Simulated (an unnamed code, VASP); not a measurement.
# Cross-check of Hf2GeO6 (amorphous 67HfO2-33GeO2 (mol %)) between VASP and the unnamed code

Aim: how closely do two programs agree when they are given the same cell, functional and k mesh? Of the first pair: The structure shown is the start of the unnamed-code relaxation below; VASP solves that cell, so the two are compared at the walk's first step.

Program: the unnamed code. Level of theory: plane waves, with VASP 6.6.1 beside it; PBE. Results are calculated unless marked as measured.

**1. The structure**

The cell holds 72 atoms: 16 Hf, 8 Ge and 48 O. Cell: a = 10.079 Å, b = 9.211 Å, c = 9.782 Å, α = 91.3°, β = 92.0°, γ = 93.5°. As first built, before any earlier steps moved the atoms or strained the cell (in the runner's words): 72 atoms (16 Zr, 8 Ge, 48 O) placed at random at 4.59 g/cm^3, melted at 5000 K for 10 ps at fixed volume with the Morse and Coulomb pair potential with partial charges (Pedone, Malavasi, Menziani, Cormack and Segre, J. Phys. Chem. B 110, 11780 (2006)). Quenched from 5000 K to 300 K at 20 K/ps and fixed volume, held 10 ps at zero pressure, then minimised at fixed cell. Then Zr was replaced by Hf and the cell scaled by 1.008 (the potential has no terms for the new elements, so the cell is a start for a DFT relaxation).

**2. The unnamed code: relaxation, PBE**

The unnamed code runs on its PAW soft_1 files.

The two programs are compared at the cell with which this relaxation starts, whose forces are those of its first step.

input.yaml reads:

```yaml
crystal:
  lattice:
    - [10.07331, -0.2939, -0.1726]
    - [-0.2939, 9.20609, -0.10826]
    - [-0.1726, -0.10826, 9.78]
  atoms:
    - { symbol: Hf, position: [0.7942, 0.82939, 0.21034] }
    - { symbol: Hf, position: [0.48937, 0.63773, 0.72202] }
    - { symbol: Hf, position: [0.76765, 0.35137, 0.69791] }
    - { symbol: Hf, position: [0.29121, 0.93182, 0.86049] }
    - { symbol: Hf, position: [0.47913, 0.33942, 0.91164] }
    - { symbol: Hf, position: [0.85131, 0.19984, 0.36762] }
    - { symbol: Hf, position: [0.52269, 0.68803, 0.34443] }
    - { symbol: Hf, position: [0.47017, 0.10989, 0.64404] }
    - { symbol: Hf, position: [0.76611, 0.6417, 0.92806] }
    - { symbol: Hf, position: [0.17359, 0.82996, 0.22606] }
    - { symbol: Hf, position: [0.00221, 0.13008, 0.70995] }
    - { symbol: Hf, position: [0.48117, 0.27736, 0.29352] }
    - { symbol: Hf, position: [0.07373, 0.51814, 0.39362] }
    - { symbol: Hf, position: [0.20062, 0.18522, 0.43142] }
    - { symbol: Hf, position: [0.98591, 0.92184, 0.9733] }
    - { symbol: Hf, position: [0.72314, 0.42978, 0.1848] }
    - { symbol: Ge, position: [0.73935, 0.88357, 0.68203] }
    - { symbol: Ge, position: [0.00658, 0.63218, 0.73814] }
    - { symbol: Ge, position: [0.21856, 0.41576, 0.13027] }
    - { symbol: Ge, position: [0.22078, 0.42909, 0.67804] }
    - { symbol: Ge, position: [0.8075, 0.61167, 0.49263] }
    - { symbol: Ge, position: [0.15581, 0.87478, 0.55562] }
    - { symbol: Ge, position: [0.46352, 0.92646, 0.15185] }
    - { symbol: Ge, position: [0.92638, 0.28839, 0.01318] }
    - { symbol: O, position: [0.09081, 0.34664, 0.03068] }
    - { symbol: O, position: [0.16857, 0.25008, 0.64278] }
    - { symbol: O, position: [0.38257, 0.44194, 0.73869] }
    - { symbol: O, position: [0.87355, 0.52357, 0.34347] }
    - { symbol: O, position: [0.34293, 0.42153, 0.01879] }
    - { symbol: O, position: [0.19487, 0.0151, 0.31639] }
    - { symbol: O, position: [0.72204, 0.62942, 0.12526] }
    - { symbol: O, position: [0.11287, 0.03081, 0.83717] }
    - { symbol: O, position: [0.97477, 0.56804, 0.5633] }
    - { symbol: O, position: [0.44318, 0.08799, 0.22497] }
    - { symbol: O, position: [0.04521, 0.29754, 0.3864] }
    - { symbol: O, position: [0.27854, 0.31364, 0.26798] }
    - { symbol: O, position: [0.48369, 0.68013, 0.53027] }
    - { symbol: O, position: [0.86737, 0.29208, 0.18934] }
    - { symbol: O, position: [0.84763, 0.5364, 0.76929] }
    - { symbol: O, position: [0.91561, 0.27339, 0.82426] }
    - { symbol: O, position: [0.12307, 0.51118, 0.789] }
    - { symbol: O, position: [0.83516, 0.00607, 0.32004] }
    - { symbol: O, position: [0.11867, 0.7846, 0.70066] }
    - { symbol: O, position: [0.71476, 0.71506, 0.37678] }
    - { symbol: O, position: [0.79199, 0.84955, 0.01111] }
    - { symbol: O, position: [0.86401, 0.98272, 0.76936] }
    - { symbol: O, position: [0.70037, 0.48265, 0.5595] }
    - { symbol: O, position: [0.98699, 0.82458, 0.16995] }
    - { symbol: O, position: [0.13725, 0.75221, 0.41852] }
    - { symbol: O, position: [0.30686, 0.96682, 0.61181] }
    - { symbol: O, position: [0.59643, 0.25961, 0.74256] }
    - { symbol: O, position: [0.84034, 0.77573, 0.59106] }
    - { symbol: O, position: [0.2239, 0.48749, 0.5141] }
    - { symbol: O, position: [0.40547, 0.2143, 0.4799] }
    - { symbol: O, position: [0.1633, 0.56821, 0.21806] }
    - { symbol: O, position: [0.06417, 0.02754, 0.53381] }
    - { symbol: O, position: [0.57101, 0.30993, 0.0882] }
    - { symbol: O, position: [0.58969, 0.51893, 0.87135] }
    - { symbol: O, position: [0.1874, 0.88266, 0.02849] }
    - { symbol: O, position: [0.44748, 0.92923, 0.98411] }
    - { symbol: O, position: [0.96035, 0.72116, 0.88837] }
    - { symbol: O, position: [0.60111, 0.863, 0.22609] }
    - { symbol: O, position: [0.36668, 0.75691, 0.78904] }
    - { symbol: O, position: [0.53112, 0.4932, 0.28222] }
    - { symbol: O, position: [0.36977, 0.78577, 0.2359] }
    - { symbol: O, position: [0.93325, 0.10474, 0.02873] }
    - { symbol: O, position: [0.81318, 0.43047, 0.00243] }
    - { symbol: O, position: [0.6729, 0.27399, 0.34322] }
    - { symbol: O, position: [0.61363, 0.98336, 0.6175] }
    - { symbol: O, position: [0.8573, 0.22159, 0.57493] }
    - { symbol: O, position: [0.3904, 0.13378, 0.82354] }
    - { symbol: O, position: [0.65888, 0.75586, 0.78214] }
kpoints:
  mp_grid: { grid: [1, 1, 1] }
hamiltonian:
  xc: pbe
  pseudopotentials: { kind: paw, paw: { folder: soft_1 } }
scf:
  occupations: { method: gaussian, width: 0.025 }
output:
  forces: true
  eigenvalues: true
  stress: true
relax:
  f_tol: 0.05
  max_steps: 70
```

Launch:

```console
dft run input.yaml --threads 4 --pin off --max-ram 8192MiB --backend cpu --events-out ev --progress --plain --runs-dir out
```

Numbers of over 12 decimals in the logs are rounded to 6 here.

What it wrote:

```text
Warning: output.stress: scf.convergence.dr2_threshold = 1e-7 eV (the SCF's general default) is looser than the 7.2e-9 eV advised for a printed stress (1e-10 eV for each atom of the cell: 72). What an SCF threshold leaves in a stress goes as its square root, and in the free energy as the threshold itself, and one threshold admits the most on a small cell: [figures from the program's tests cut] Every solve of this run  [...]
Engine: dft, aarch64-unknown-linux-gnu
Pseudopotentials: kind: paw
Pseudopotential: Hf, paw, valence charge 26, recommended cutoff 420 eV (normal), soft_1/Hf.paw
Pseudopotential: Ge, paw, valence charge 14, recommended cutoff 420 eV (normal), soft_1/Ge.paw
Pseudopotential: O, paw, valence charge 6, recommended cutoff 420 eV (normal), soft_1/O.paw
Functional definition: PBE
  parameter kappa = 0.804
  parameter beta = 0.066725
  exchange = pbe_x(kappa = kappa, mu = beta*pi^2/3)
  correlation = pbe_c(beta = beta)
Crystal: 72 atoms, lattice volume = 905.708 Å³
Basis set: ecut = 420 eV, 17727 PW (Γ), exchange–correlation on 144×128×144 points (8 copies of the dense FFT grid, shifted against one another)
Bands: 490, of which v1, the nominal top of the filled ones, is band 408 counted from 1 (407 counted from 0)
Symmetry: 1 space group operations
Space group: P1 (ITA 1), of the structure as read, at distance tolerance 9.7e-5 Å
k-points: 1
Non-local potential: Hf, projectors of the file, l = 0: 3, l = 1: 2, l = 2: 2, l = 3: 3
Non-local potential: Ge, projectors of the file, l = 0: 2, l = 1: 2, l = 2: 3, l = 3: 1
Non-local potential: O, projectors of the file, l = 0: 2, l = 1: 2, l = 2: 1
PAW form: soft (Blöchl's): semilocal exchange-correlation on the pseudo side does not see the compensation charge
PAW one-centre angular grid: Hf, 590 points (default); XC on 64 Gauss nodes
PAW one-centre angular grid: Ge, 590 points (default); XC on 64 Gauss nodes
PAW one-centre angular grid: O, 110 points (default); XC on 64 Gauss nodes
Initial density: superposition of atomic densities (chi_scale 0.1, normalization cell, long waves kept (reshape's long-wave potential 0.76 eV rms))
Initial wavefunctions: pseudopotential atomic-orbital guess
Functional: x = pbe(κ = 0.804, μ = 0.219515), c = pbe(β = 0.066725)
SCF iter   1: F=—  HF=-313278.021592 eV  |F-HF|=—  |Δ(HF+E_count)|=         —  Δρ=1.14e-1  dr2=2.60e2  ethr=3.10e-3  ⟨swp⟩=6.0  Hψ=1538  notcnv=0  defer=57
preconditioner: auto → Resta (q_TF=auto, 2.681 Å⁻¹)  ε∞=4.7  [insulator: Δε(μ)=0.259 eV  Ē_g=16.740 eV  σ=0.025 eV  W_gap=1.00  n_scr=292 (ndim 8)  ℏωp=32.4 eV  f_vac=0.095  D(μ)=0.00/eV (n_scr^D=0)  ε∞_Penn≈4.7]
SCF iter   2: F=—  HF=-313236.406923 eV  |F-HF|=—  |Δ(HF+E_count)|=    4.16e1  Δρ=6.46e-2  dr2=4.28e1  ethr=3.10e-3  ⟨swp⟩=3.0  Hψ=982  notcnv=0  defer=77
SCF iter   3: F=—  HF=-313223.779362 eV  |F-HF|=—  |Δ(HF+E_count)|=    1.26e1  Δρ=2.88e-2  dr2=1.02e1  ethr=3.10e-3  ⟨swp⟩=3.0  Hψ=877  notcnv=0  defer=76
SCF iter   4: F=—  HF=-313221.455070 eV  |F-HF|=—  |Δ(HF+E_count)|=    2.32e0  Δρ=1.21e-2  dr2=1.58e0  ethr=1.25e-3  ⟨swp⟩=4.0  Hψ=987  notcnv=0  defer=75
SCF iter   5: F=—  HF=-313221.608863 eV  |F-HF|=—  |Δ(HF+E_count)|=   1.54e-1  Δρ=6.09e-3  dr2=3.57e-1  ethr=1.93e-4  ⟨swp⟩=4.0  Hψ=774  notcnv=0  defer=75
SCF iter   6: F=—  HF=-313221.515942 eV  |F-HF|=—  |Δ(HF+E_count)|=   9.29e-2  Δρ=2.50e-3  dr2=6.99e-2  ethr=4.37e-5  ⟨swp⟩=4.0  Hψ=1216  notcnv=0  defer=75
SCF iter   7: F=—  HF=-313221.531787 eV  |F-HF|=—  |Δ(HF+E_count)|=   1.58e-2  Δρ=1.11e-3  dr2=1.54e-2  ethr=8.56e-6  ⟨swp⟩=2.0  Hψ=830  notcnv=0  defer=75
SCF iter   8: F=—  HF=-313221.544222 eV  |F-HF|=—  |Δ(HF+E_count)|=   1.24e-2  Δρ=6.72e-4  dr2=4.99e-3  ethr=1.89e-6  ⟨swp⟩=2.0  Hψ=841  notcnv=0  defer=75
SCF iter   9: F=—  HF=-313221.547757 eV  |F-HF|=—  |Δ(HF+E_count)|=   3.53e-3  Δρ=2.01e-4  dr2=4.62e-4  ethr=6.12e-7  ⟨swp⟩=2.0  Hψ=829  notcnv=0  defer=75
SCF iter  10: F=—  HF=-313221.548090 eV  |F-HF|=—  |Δ(HF+E_count)|=   3.34e-4  Δρ=1.11e-4  dr2=1.30e-4  ethr=5.67e-8  ⟨swp⟩=3.0  Hψ=828  notcnv=0  defer=75
[...]
--- Relaxed structure (11 steps of the walk, 10 accepted, 0 SCFs on fresh bases) ---
  F+E_penalty+E_count = -313225.34453204 eV   max|allowed force component| = 4.126e-2 eV/Å
  atoms:
    - { symbol: Hf, position: [0.787474, 0.846304, 0.214598] }
    - { symbol: Hf, position: [0.501925, 0.619440, 0.694924] }
    - { symbol: Hf, position: [0.754042, 0.363759, 0.710088] }
    - { symbol: Hf, position: [0.292603, 0.907333, 0.845541] }
    - { symbol: Hf, position: [0.483505, 0.313816, 0.910842] }
    - { symbol: Hf, position: [0.845788, 0.197401, 0.382124] }
    - { symbol: Hf, position: [0.520797, 0.694417, 0.326277] }
    - { symbol: Hf, position: [0.473652, 0.097107, 0.635073] }
    - { symbol: Hf, position: [0.760237, 0.652636, 0.935764] }
    - { symbol: Hf, position: [0.174646, 0.815877, 0.219757] }
    - { symbol: Hf, position: [0.00524131, 0.149988, 0.722254] }
    - { symbol: Hf, position: [0.475294, 0.264345, 0.274832] }
    - { symbol: Hf, position: [0.076674, 0.514490, 0.394314] }
    - { symbol: Hf, position: [0.200440, 0.182121, 0.436462] }
    - { symbol: Hf, position: [0.987543, 0.929975, 0.972732] }
    - { symbol: Hf, position: [0.717315, 0.445394, 0.199770] }
    - { symbol: Ge, position: [0.747961, 0.889952, 0.676121] }
    - { symbol: Ge, position: [0.010787, 0.631060, 0.749199] }
    - { symbol: Ge, position: [0.224028, 0.419461, 0.124274] }
    - { symbol: Ge, position: [0.232169, 0.435619, 0.684275] }
    - { symbol: Ge, position: [0.809172, 0.619272, 0.500010] }
    - { symbol: Ge, position: [0.146503, 0.876328, 0.548602] }
    - { symbol: Ge, position: [0.465090, 0.934970, 0.123029] }
    - { symbol: Ge, position: [0.924549, 0.297655, 0.029871] }
    - { symbol: O, position: [0.098501, 0.333487, 0.025337] }
    - { symbol: O, position: [0.176950, 0.251534, 0.646853] }
    - { symbol: O, position: [0.399992, 0.416883, 0.728043] }
    - { symbol: O, position: [0.870955, 0.534302, 0.345322] }
    - { symbol: O, position: [0.359001, 0.427861, 0.020411] }
    - { symbol: O, position: [0.204534, -0.00357208, 0.336222] }
    - { symbol: O, position: [0.677789, 0.648347, 0.132243] }
    - { symbol: O, position: [0.119510, 0.040977, 0.843533] }
    - { symbol: O, position: [0.976165, 0.549426, 0.572002] }
    - { symbol: O, position: [0.397369, 0.101466, 0.152300] }
    - { symbol: O, position: [0.040117, 0.293427, 0.390728] }
    - { symbol: O, position: [0.271428, 0.318900, 0.273557] }
    - { symbol: O, position: [0.463407, 0.693064, 0.509957] }
    - { symbol: O, position: [0.861185, 0.297676, 0.202396] }
    - { symbol: O, position: [0.844110, 0.551229, 0.770915] }
    - { symbol: O, position: [0.898235, 0.283390, 0.842286] }
    - { symbol: O, position: [0.130092, 0.505871, 0.805590] }
    - { symbol: O, position: [0.849474, -0.0028605, 0.350050] }
    - { symbol: O, position: [0.121405, 0.786838, 0.706170] }
    - { symbol: O, position: [0.712675, 0.729458, 0.384679] }
    - { symbol: O, position: [0.781724, 0.863620, 0.00912838] }
    - { symbol: O, position: [0.866578, 0.990434, 0.779401] }
    - { symbol: O, position: [0.677925, 0.503589, 0.565622] }
    - { symbol: O, position: [0.983168, 0.828434, 0.171243] }
[...]
- { symbol: O, position: [0.375452, 0.782042, 0.207055] }
    - { symbol: O, position: [0.928316, 0.107670, 0.050648] }
    - { symbol: O, position: [0.835968, 0.471109, 0.032141] }
    - { symbol: O, position: [0.662332, 0.270018, 0.356390] }
    - { symbol: O, position: [0.624541, 0.979877, 0.587488] }
    - { symbol: O, position: [0.854294, 0.234604, 0.588024] }
    - { symbol: O, position: [0.388543, 0.118765, 0.824079] }
    - { symbol: O, position: [0.656828, 0.758398, 0.771555] }
```

Run time: 2.7 min. Hardware: 4 threads of Arm Neoverse V2, shared host; peak memory 1.6 GiB.

**3. VASP: single point, PBE, start cell, pair 1**

The same cell, functional, mesh and smearing now go to VASP, with its own data sets.

Lines of VASP's logs that name or quote its potential files are left out.

INCAR reads:

```
SYSTEM = Hf2GeO6
PREC = Accurate
ENCUT = 520
EDIFF = 1E-06
NELM = 120
ISMEAR = 0
SIGMA = 0.025
LREAL = Auto
ALGO = Normal
GGA = PE
NBANDS = 336
LASPH = .TRUE.
LORBIT = 11
LWAVE = .FALSE.
LCHARG = .FALSE.
ISIF = 2
GGA_COMPAT = .FALSE.
EFERMI = MIDGAP
NCORE = 2
```

POSCAR reads:

```
Hf2GeO6
1.0
   10.0733100000     -0.2939000000     -0.1726000000
   -0.2939000000      9.2060900000     -0.1082600000
   -0.1726000000     -0.1082600000      9.7800000000
Hf Ge O
16 8 48
Direct
    0.7942041669      0.8293953794      0.2103445790
    0.4893672796      0.6377289786      0.7220148601
    0.7676451129      0.3513724461      0.6979074772
    0.2912135330      0.9318228328      0.8604951529
    0.4791279123      0.3394176985      0.9116403720
    0.8513074165      0.1998349247      0.3676247228
    0.5226942858      0.6880345078      0.3444277760
    0.4701692114      0.1098953969      0.6440438120
    0.7661114183      0.6416982277      0.9280573702
    0.1735918198      0.8299606465      0.2260647738
    0.0022104366      0.1300778410      0.7099451686
    0.4811701913      0.2773589933      0.2935150163
    0.0737316456      0.5181443173      0.3936217163
    0.2006192195      0.1852216763      0.4314191182
    0.9859142463      0.9218386501      0.9732992895
    0.7231396823      0.4297847602      0.1847998371
    0.7393498321      0.8835707272      0.6820314057
    0.0065818816      0.6321842484      0.7381366359
    0.2185554428      0.4157613483      0.1302692222
    0.2207753091      0.4290845273      0.6780427924
    0.8074998390      0.6116664097      0.4926271450
    0.1558077456      0.8747843745      0.5556233715
    0.4635215121      0.9264593716      0.1518509514
    0.9263821359      0.2883950451      0.0131815137
    0.0908114971      0.3466412314      0.0306749943
    0.1685683294      0.2500767830      0.6427779352
    0.3825736400      0.4419366789      0.7386887807
    0.8735520040      0.5235687700      0.3434720482
    0.3429289238      0.4215275486      0.0187856958
    0.1948661081      0.0151012263      0.3163873977
    0.7220373295      0.6294167944      0.1252621989
    0.1128675021      0.0308060979      0.8371693251
    0.9747712779      0.5680443904      0.5632967289
    0.4431799556      0.0879858843      0.2249711873
    0.0452126800      0.2975443358      0.3864024395
    0.2785411301      0.3136374509      0.2679785879
    0.4836856135      0.6801326026      0.5302674123
    0.8673735094      0.2920804431      0.1893383739
    0.8476286575      0.5363950993      0.7692914969
    0.9156092045      0.2733876794      0.8242567586
    0.1230694880      0.5111819291      0.7889961502
    0.8351598216      0.0060721941      0.3200415093
    0.1186728457      0.7846035680      0.7006568625
    0.7147587311      0.7150546508      0.3767770116
    0.7919940669      0.8495539357      0.0111115424
    0.8640072588      0.9827214794      0.7693575747
    0.7003676719      0.4826489645      0.5595025600
    0.9869921848      0.8245819816      0.1699513391
    0.1372550020      0.7522138294      0.4185199266
    0.3068551375      0.9668186601      0.6118129841
    0.5964340520      0.2596087652      0.7425613254
    0.8403398669      0.7757325382      0.5910555691
    0.2238992798      0.4874882511      0.5141023000
    0.4054686509      0.2142951877      0.4798960620
    0.1632962575      0.5682107869      0.2180572018
    0.0641725525      0.0275416099      0.5338095948
    0.5710052334      0.3099325677      0.0882013091
    0.5896878551      0.5189326992      0.8713455806
    0.1873992797      0.8826614384      0.0284869165
    0.4474753613      0.9292276268      0.9841137454
    0.9603476589      0.7211553197      0.8883668999
    0.6011091452      0.8629985908      0.2260919904
    0.3666763668      0.7569106840      0.7890420748
    0.5311225438      0.4932006470      0.2822153020
    0.3697747230      0.7857749821      0.2358988872
    0.9332527355      0.1047451990      0.0287340631
    0.8131820417      0.4304712633      0.0024292474
    0.6729036616      0.2739950991      0.3432214603
    0.6136305001      0.9833595791      0.6175021608
    0.8573011080      0.2215927944      0.5749345406
    0.3904041416      0.1337806520      0.8235446675
    0.6588842412      0.7558606115      0.7821424223
```

KPOINTS reads:

```
Automatic mesh
0
Gamma
1 1 1
0 0 0
```

Potentials, in the order of the species: Hf_pv, Ge_d and O (PBE family, release 64).

Launch:

```console
mpirun -np 8 vasp_gam
```

What it wrote:

```text
[banner, memory and clock lines left out]
running    8 mpi-ranks, on    1 nodes
[...]
LDA part: xc-table for (Slater+PW92), standard interpolation
 POSCAR, INCAR and KPOINTS ok, starting setup
[...]
entering main loop
       N       E                     dE             d eps       ncg     rms          rms(c)
DAV:   1     0.147897640849E+05    0.14790E+05   -0.23597E+05  1008   0.331E+03
DAV:   2     0.276376968510E+04   -0.12026E+05   -0.11096E+05   752   0.108E+03
DAV:   3    -0.364055516995E+03   -0.31278E+04   -0.29370E+04   760   0.333E+02
DAV:   4    -0.722136336047E+03   -0.35808E+03   -0.35248E+03   784   0.130E+02
[...]
DAV:  16    -0.626617720384E+03   -0.14383E-04   -0.63407E-05   776   0.237E-02    0.192E-02
DAV:  17    -0.626617729535E+03   -0.91509E-05   -0.27219E-05   848   0.325E-02    0.128E-02
DAV:  18    -0.626617729653E+03   -0.11791E-06   -0.71550E-06   672   0.155E-02
   1 F= -.62661773E+03 E0= -.62661773E+03  d E =0.000000E+00
```

OUTCAR, selected parts (step 3):

```text
 POSITION                                       TOTAL-FORCE (eV/Angst)
 -----------------------------------------------------------------------------------
      7.72020      7.37930      1.83030         0.189959     -0.367804      0.469137
      4.61750      5.64900      6.90780         0.763077     -1.015710     -0.083179
      7.50900      2.93360      6.65500        -0.273512     -0.406604      0.460668
      2.51110      8.39970      8.26450        -0.560488      0.383897     -0.660506
      4.56930      2.88520      8.79640        -0.039633     -0.943247     -0.624375
      8.45330      1.54970      3.42680         0.460759      0.508346      0.802501
      5.00360      6.14320      3.20380        -0.798102      0.705113     -0.700891
      4.59270      0.80380      6.20570        -0.047666      0.152955     -0.535211
      7.36850      5.58190      8.87470        -0.197312     -0.006335      0.054524
      1.46570      7.56520      2.09110         0.321089     -1.148845     -0.208054
     -0.13850      1.12000      6.92880         0.023494      0.421140     -0.657060
      4.71480      2.38020      2.75750        -0.285531      0.655498      0.340968
      0.52250      4.70580      3.78080        -0.192173      0.325515     -0.855195
      1.89200      1.59950      4.16460         0.430525      0.435718      0.718162
[...]
-----------------------------------------------------------------------------------
    total drift:                               -0.002397      0.007405      0.011820

  FREE ENERGIE OF THE ION-ELECTRON SYSTEM (eV)
  ---------------------------------------------------
  free  energy   TOTEN  =      -626.6177296533 eV

  energy  without entropy=     -626.6177296533  energy(sigma->0) =     -626.61772965

[... 1 further part left out ...]
```

The run ends at a pressure of 21.41 GPa, with forces up to 1.5 eV/Å.

(Part 1 of 3 ends here.)

[Lines on the potential files, build, host, timing and source positions are cut from VASP's logs without a mark.]

[Logs are printed without paths, hosts, clocks, repeated set-up lines and the standing remarks that a program may print on its own settings, such as how far it seeks lower states.]

[Hosts, paths, dates, database ids (printed as entryN), source tags and the programs' standing remarks are cut or masked in the printed files.]

[VASP runs that did not converge can be left out without a line of their own.]
